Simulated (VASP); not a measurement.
# Ga2Pt (P1) in VASP: notebook

Runs on Ga2Pt. Level: LDA. Tasks: single point.

Program: VASP 6.6.1. These are calculated values, not measurements. Logs are shortened: lines on timing, memory, paths and dates and some standing lists are left out, and cuts for length are marked.

## Step 1: The structure

The typed cell holds 3 atoms: a = 4.090 Å, b = 4.207 Å, c = 4.137 Å, α = 59.58°, β = 59.82°, γ = 60.42°.

## Step 2: Single point, LDA

INCAR

```
SYSTEM = Ga2Pt
  ALGO = Normal
  EDIFF = 1E-6
  ENCUT = 520
  GGA = CA
  ISIF = 2
  ISMEAR = 1
  LASPH = .True.
  LCHARG = .False.
  LREAL = .False.
  LWAVE = .False.
  NBANDS = 25
  NELM = 100
  PREC = Accurate
  SIGMA = 0.1
```

KPOINTS

```
k-points
0
Gamma
  5 5 5
  0 0 0
```

POSCAR

```
Ga2Pt
1.0
    0.0232500000      2.8930500000      2.8905500000
    3.0015200000     -0.0332900000      2.9470900000
    2.9510800000      2.8991500000      0.0171500000
Ga Pt
2 1
Direct
    0.2796700000      0.2220700000      0.2403600000
    0.7639400000      0.7521400000      0.7542700000
    0.0056200000      0.9974800000      0.9869700000
```

Potentials or basis: VASP PAW LDA potentials, release 64 (Ga_d, Pt).

On the command line:

```
$ cat potpaw_LDA.64/Ga_d/POTCAR potpaw_LDA.64/Pt/POTCAR > POTCAR
$ mpirun -np 1 vasp_std > vasp.out
```

OUTCAR:

```text
SYSTEM = Ga2Pt
   EDIFF = 1E-6
   ENCUT = 520
   GGA = CA
   ISIF = 2
   ISMEAR = 1
   LASPH = .True.
   LREAL = .False.
   NELM = 100
   PREC = Accurate

 ion  position               nearest neighbor table
   1  0.280  0.222  0.240-   3 2.43   3 2.51   3 2.55   3 2.67   2 2.83   2 2.87   2 2.91
   2  0.764  0.752  0.754-   3 2.44   3 2.54   3 2.58   3 2.60   1 2.83   1 2.87   1 2.91
   3  0.006  0.997  0.987-   1 2.43   2 2.44   1 2.51   2 2.54   1 2.55   2 2.58   2 2.60   1 2.67

  LATTYP: Found a triclinic cell.
 ALAT       =    10.8292415838
 B/A-ratio  =     0.3776524163
 C/A-ratio  =     0.3828186730
 COS(alpha) =     0.0007894573
 COS(beta)  =     0.1987782399
 COS(gamma) =     0.9412090993

  Lattice vectors:

 A1 = (  -2.9317700000,   8.7124400000,   5.7245600000)
 A2 = (   0.0232500000,   2.8930500000,   2.8905500000)
 A3 = (  -0.0504400000,   2.9324400000,  -2.9299400000)

Analysis of symmetry for initial positions (statically):
=====================================================================
 Subroutine PRICEL returns:
 Original cell was already a primitive cell.

 Routine SETGRP: Setting up the symmetry group for a
 triclinic supercell.

 Subroutine GETGRP returns: Found  1 space group operations
 (whereof  1 operations were pure point group operations)
 out of a pool of  2 trial point group operations.

The static configuration has the point symmetry C_1 .

Analysis of symmetry for dynamics (positions and initial velocities):
=====================================================================
 Subroutine PRICEL returns:
 Original cell was already a primitive cell.

 Routine SETGRP: Setting up the symmetry group for a
 triclinic supercell.

 Subroutine GETGRP returns: Found  1 space group operations
 (whereof  1 operations were pure point group operations)
 out of a pool of  2 trial point group operations.

The dynamic configuration has the point symmetry C_1 .

 Subroutine INISYM returns: Found  1 space group operations
 (whereof  1 operations are pure point group operations),
 and found     1 'primitive' translations

----------------------------------------------------------------------------------------

                                     Primitive cell

  volume of cell :      50.2507

  direct lattice vectors                    reciprocal lattice vectors
     0.023250000  2.893050000  2.890550000    -0.170040030  0.172049861  0.175123966
     3.001520000 -0.033290000  2.947090000     0.165779298 -0.169745878  0.168559251
     2.951080000  2.899150000  0.017150000     0.171585844  0.171291692 -0.172819983

  length of vectors
     4.089689251  4.206610275  4.136935824     0.298635513  0.291047521  0.297740310

  position of ions in fractional coordinates (direct lattice)
     0.279670000  0.222070000  0.240360000
     0.763940000  0.752140000  0.754270000
     0.005620000  0.997480000  0.986970000

  ion indices of the primitive-cell ions
   primitive index   ion index
                 1           1
                 2           2
                 3           3

----------------------------------------------------------------------------------------

 KPOINTS: k-points

Automatic generation of k-mesh.
 Grid dimensions read from file:
 generate k-points for:    5    5    5

 Generating k-lattice:

  Cartesian coordinates                     Fractional coordinates (reciprocal lattice)
    -0.034008006  0.034409972  0.035024793     0.200000000  0.000000000  0.000000000
     0.033155860 -0.033949176  0.033711850    -0.000000000  0.200000000 -0.000000000
     0.034317169  0.034258338 -0.034563997     0.000000000  0.000000000  0.200000000

  Length of vectors
     0.059727103  0.058209504  0.059548062

  Shift w.r.t. Gamma in fractional coordinates (k-lattice)
     0.000000000  0.000000000  0.000000000

 Subroutine IBZKPT returns following result:
 ===========================================

 Found     63 irreducible k-points:

 Following reciprocal coordinates:
            Coordinates               Weight
  0.000000  0.000000  0.000000      1.000000
  0.200000  0.000000  0.000000      2.000000
  0.400000  0.000000  0.000000      2.000000
 -0.000000  0.200000 -0.000000      2.000000
  0.200000  0.200000 -0.000000      2.000000
  0.400000  0.200000  0.000000      2.000000
[... 16 lines left out ...]
 -0.200000  0.200000  0.200000      2.000000
 -0.000000  0.400000  0.200000      2.000000
 [... further k-points ...]
   k-points           NKPTS =     63   k-points in BZ     NKDIM =     63   number of bands    NBANDS=     25
   number of dos      NEDOS =    301   number of ions     NIONS =      3
   total plane-waves  NPLWV =  30720
   dimension x,y,z NGX =    30 NGY =   32 NGZ =   32
   dimension x,y,z NGXF=    60 NGYF=   64 NGZF=   64
   ions per type =               2   1
   NGX,Y,Z   is equivalent  to a cutoff of  12.20, 12.65, 12.86 a.u.
   NGXF,Y,Z  is equivalent  to a cutoff of  24.39, 25.29, 25.72 a.u.
 SYSTEM =  Ga2Pt
   PREC   = accura    normal or accurate (medium, high low for compatibility)
   ISTART =      0    job   : 0-new  1-cont  2-samecut
   ICHARG =      2    charge: 1-file 2-atom 10-const
   ISPIN  =      1    spin polarized calculation?
   LNONCOLLINEAR =      F non collinear calculations
   LSORBIT =      F    spin-orbit coupling
   LASPH  =      T    aspherical Exc in radial PAW
   ENCUT  =  520.0 eV  38.22 Ry    6.18 a.u.   7.60  7.82  7.69*2*pi/ulx,y,z
   NELM   =    100;   NELMIN=  2; NELMDL= -5     # of ELM steps
   EDIFF  = 0.1E-05   stopping-criterion for ELM
[... 8 lines left out ...]
   TEBEG  =    0.0;   TEEND  =   0.0 temperature during run
   PSTRESS=    0.0 pullay stress
   NELECT =      36.0000    total number of electrons
   NUPDOWN=      -1.0000    fix difference up-down
   EMIN   =  10.00;   EMAX   =-10.00  energy-range for DOS
   EFERMI =   0.00;   METHOD = LEGACY
   ISMEAR =     1;   SIGMA  =   0.10  broadening in eV -4-tet -1-fermi 0-gaus
   EFERMI_NEDOS =   21; number of points for ismear=-14 and -15
   IALGO  =     38    algorithm
   IMIX   =      4    mixing-type and parameters
     AMIX     =   0.40;   BMIX     =  1.00
     AMIX_MAG =   1.60;   BMIX_MAG =  1.00
  volume/ion in A,a.u.               =      16.75       113.04
  Fermi-wavevector in a.u.,A,eV,Ry     =   1.464856  2.768177 29.195435  2.145804
  Thomas-Fermi vector in A             =   2.580783
   LORBIT       =      0    0 simple, 1 ext, 2 COOP (PROOUT), +10 PAW based schemes
   GGA     = CA    functional components
   LHFCALC =     F    Hartree Fock is set to
   AEXX    =    0.0000 exact exchange contribution
   IVDW    =     0    specifies the selected vdW correction
   LEPSILON=     F    determine dielectric tensor
   LRPA    =     F    only Hartree local field effects (RPA)
 non-spin polarized calculation
 Methfessel and Paxton  Order N= 1 SIGMA  =   0.10
  energy-cutoff  :      520.00
  volume of cell :       50.25
 maximum number of plane-waves:      1367
   NGX = 15   NGY = 15   NGZ = 15

 number of electron      36.0000001 magnetization

 Free energy of the ion-electron system (eV)
  ---------------------------------------------------
  ext. energy  EPLUGINS =         0.00000000
  ---------------------------------------------------
  free energy    TOTEN  =       -16.33936786 eV

  energy without entropy =      -16.33795453  energy(sigma->0) =      -16.33889675

 E-fermi :   7.4644     XC(G=0): -12.1062

 val. band max:        7.4577190230   @ k =   0.4000   0.4000   0.2000
 cond. band min:       7.4861181171   @ k =   0.2000   0.4000  -0.0000
 fundamental gap:      0.0283990941
 Fermi energy:         7.4644299139

 k-point     1 :       0.0000    0.0000    0.0000
  band No.  band energies     occupation
      1      -7.7994      2.00000
      2      -7.7910      2.00000
      3      -7.6844      2.00000
      4      -7.6781      2.00000
      5      -7.6747      2.00000
      6      -7.5026      2.00000
[... 17 lines left out ...]
     24      13.4921      0.00000
     25      13.6840      0.00000

 k-point     2 :       0.2000    0.0000    0.0000
  band No.  band energies     occupation
      1      -7.7558      2.00000
      2      -7.7503      2.00000
      3      -7.6932      2.00000
      4      -7.6623      2.00000
      5      -7.6614      2.00000
      6      -7.5115      2.00000
[... 17 lines left out ...]
     24      14.6753      0.00000
     25      15.0908      0.00000

 k-point     3 :       0.4000    0.0000    0.0000
  band No.  band energies     occupation
      1      -7.6797      2.00000
      2      -7.6536      2.00000
      3      -7.6410      2.00000
      4      -7.6218      2.00000
      5      -7.6143      2.00000
      6      -7.5559      2.00000
[... 17 lines left out ...]
     24      16.8733      0.00000
     25      17.9005      0.00000

 k-point     4 :      -0.0000    0.2000   -0.0000
  band No.  band energies     occupation
      1      -7.7582      2.00000
      2      -7.7517      2.00000
      3      -7.6793      2.00000
      4      -7.6620      2.00000
      5      -7.6575      2.00000
      6      -7.5184      2.00000
[... 17 lines left out ...]
     24      14.8953      0.00000
     25      15.3815      0.00000
[... 477 lines left out ...]
 k-point    22 :      -0.4000    0.2000    0.2000
  band No.  band energies     occupation
      1      -7.6730      2.00000
      2      -7.6588      2.00000
      3      -7.6436      2.00000
      4      -7.6299      2.00000
      5      -7.6027      2.00000
      6      -7.5676      2.00000
[... 17 lines left out ...]
     24      16.9560      0.00000
     25      17.4932      0.00000

 k-point    23 :      -0.2000    0.2000    0.2000
  band No.  band energies     occupation
      1      -7.7345      2.00000
      2      -7.7180      2.00000
      3      -7.6396      2.00000
      4      -7.6237      2.00000
      5      -7.6108      2.00000
      6      -7.5628      2.00000
[... 17 lines left out ...]
     24      14.6740      0.00000
     25      18.8450      0.00000

 k-point    24 :      -0.0000    0.4000    0.2000
  band No.  band energies     occupation
      1      -7.7340      2.00000
      2      -7.7131      2.00000
      3      -7.6385      2.00000
      4      -7.6227      2.00000
      5      -7.6186      2.00000
      6      -7.5560      2.00000
[... 17 lines left out ...]
     24      15.0314      0.00000
     25      18.9980      0.00000

 [... further k-points ...]

------------------------ aborting loop because EDIFF is reached ----------------------------------------

  FORCE on cell =-STRESS in cart. coord.  units (eV):
  Direction    XX          YY          ZZ          XY          YZ          ZX
  --------------------------------------------------------------------------------------
  -------------------------------------------------------------------------------------
  Total        1.2053287      1.0038360      1.1290307      0.7207453      1.7360843     -0.4512445
  in kB       38.4303327     32.0060010     35.9976701     22.9800229     55.3527844    -14.3873434
  external PRESSURE =      35.4780013 kB  Pullay stress =       0.0000000 kB

 VOLUME and BASIS-vectors are now :
 -----------------------------------------------------------------------------
  energy-cutoff  :      520.00
  volume of cell :       50.25
      direct lattice vectors                 reciprocal lattice vectors
     0.023250000  2.893050000  2.890550000    -0.170040030  0.172049861  0.175123966
     3.001520000 -0.033290000  2.947090000     0.165779298 -0.169745878  0.168559251
     2.951080000  2.899150000  0.017150000     0.171585844  0.171291692 -0.172819983

 POSITION                                       TOTAL-FORCE (eV/Angst)
 -----------------------------------------------------------------------------------
      1.38237      1.49855      1.46698         0.463189     -0.621613     -0.051775
      4.50124      4.37182      4.43777        -0.528235     -0.163876     -0.372159
      5.90671      2.84443      2.97283         0.065046      0.785489      0.423934
 -----------------------------------------------------------------------------------
    total drift:                               -0.000362      0.000220     -0.000648

  FREE ENERGIE OF THE ION-ELECTRON SYSTEM (eV)
  ---------------------------------------------------
  free  energy   TOTEN  =       -16.3393678597 eV

  energy  without entropy=      -16.3379545346  energy(sigma->0) =      -16.33889675
```

Run time: 71 s. Hardware: 1 thread of Intel Xeon Platinum 8488C (Sapphire Rapids), shared host; peak memory 0.21 GiB.

What came out:

* Free energy: -16.3394 eV
* Pressure: 3.5 GPa
* Largest force: 0.895 eV/Å
* Band gap on the k mesh: none (metal or under the smearing width)

Forces on the atoms (eV/Å):
```
Ga   0.463 -0.622 -0.052
Ga  -0.528 -0.164 -0.372
Pt   0.065  0.785  0.424
```

Caveat: the k mesh is coarse (spacing up to 0.38 Å⁻¹), so the values aren't converged.

## Step 3: Single point, LDA

INCAR

```
ALGO     = Normal         # electronic algorithm
EDIFF    = 1E-6           # SCF threshold, eV
ENCUT    = 520            # plane-wave cutoff, eV
ISIF     = 2              # what is computed and relaxed
ISMEAR   = 1              # smearing method
LASPH    = T              # aspherical terms in the spheres
LCHARG   = F              # write CHGCAR
LREAL    = F              # projectors in reciprocal space
LWAVE    = F              # write WAVECAR
NBANDS   = 25             # bands
NELM     = 100            # most SCF steps
PREC     = Accurate       # precision mode
SIGMA    = 0.1            # smearing width, eV
```

KPOINTS

```
k-points
0
Gamma
  5 5 5
```

POSCAR is that of step 2.

Potentials or basis: VASP PAW LDA potentials, release 64 (Ga_d, Pt).

On the command line:

```
$ cat potpaw_LDA.64/Ga_d/POTCAR potpaw_LDA.64/Pt/POTCAR > POTCAR
$ mpirun -np 1 vasp_std > vasp.out
```

Run time: 63 s. Hardware: 1 thread of Intel Xeon Platinum 8488C (Sapphire Rapids), shared host; peak memory 0.21 GiB.

Results (log left out):

| Property | Result |
| --- | --- |
| Free energy | -16.3394 eV |
| Pressure | 3.5 GPa |
| Largest force | 0.895 eV/Å |
| Band gap on the k mesh | none (metal or under the smearing width) |

Forces on the atoms (eV/Å):
```
Ga   0.463 -0.622 -0.052
Ga  -0.528 -0.164 -0.372
Pt   0.065  0.785  0.424
```

Stress tensor (GPa, compression positive):
```
 3.84  2.30 -1.44
 2.30  3.20  5.54
-1.44  5.54  3.60
```

Levels at points of the mesh, in eV from the Fermi level:
```csv
k point,band 14,band 15,band 16,band 17,band 18,band 19,band 20,band 21,band 22,band 23
"(0.00, 0.00, 0.00)",-5.21,-3.49,-3.44,0.06,4.82,5.04,5.13,5.28,5.40,5.60
```

Caveat: the k mesh is coarse (spacing up to 0.38 Å⁻¹), so the values aren't converged. The run has no spin-orbit coupling, so splittings on Pt are missing.
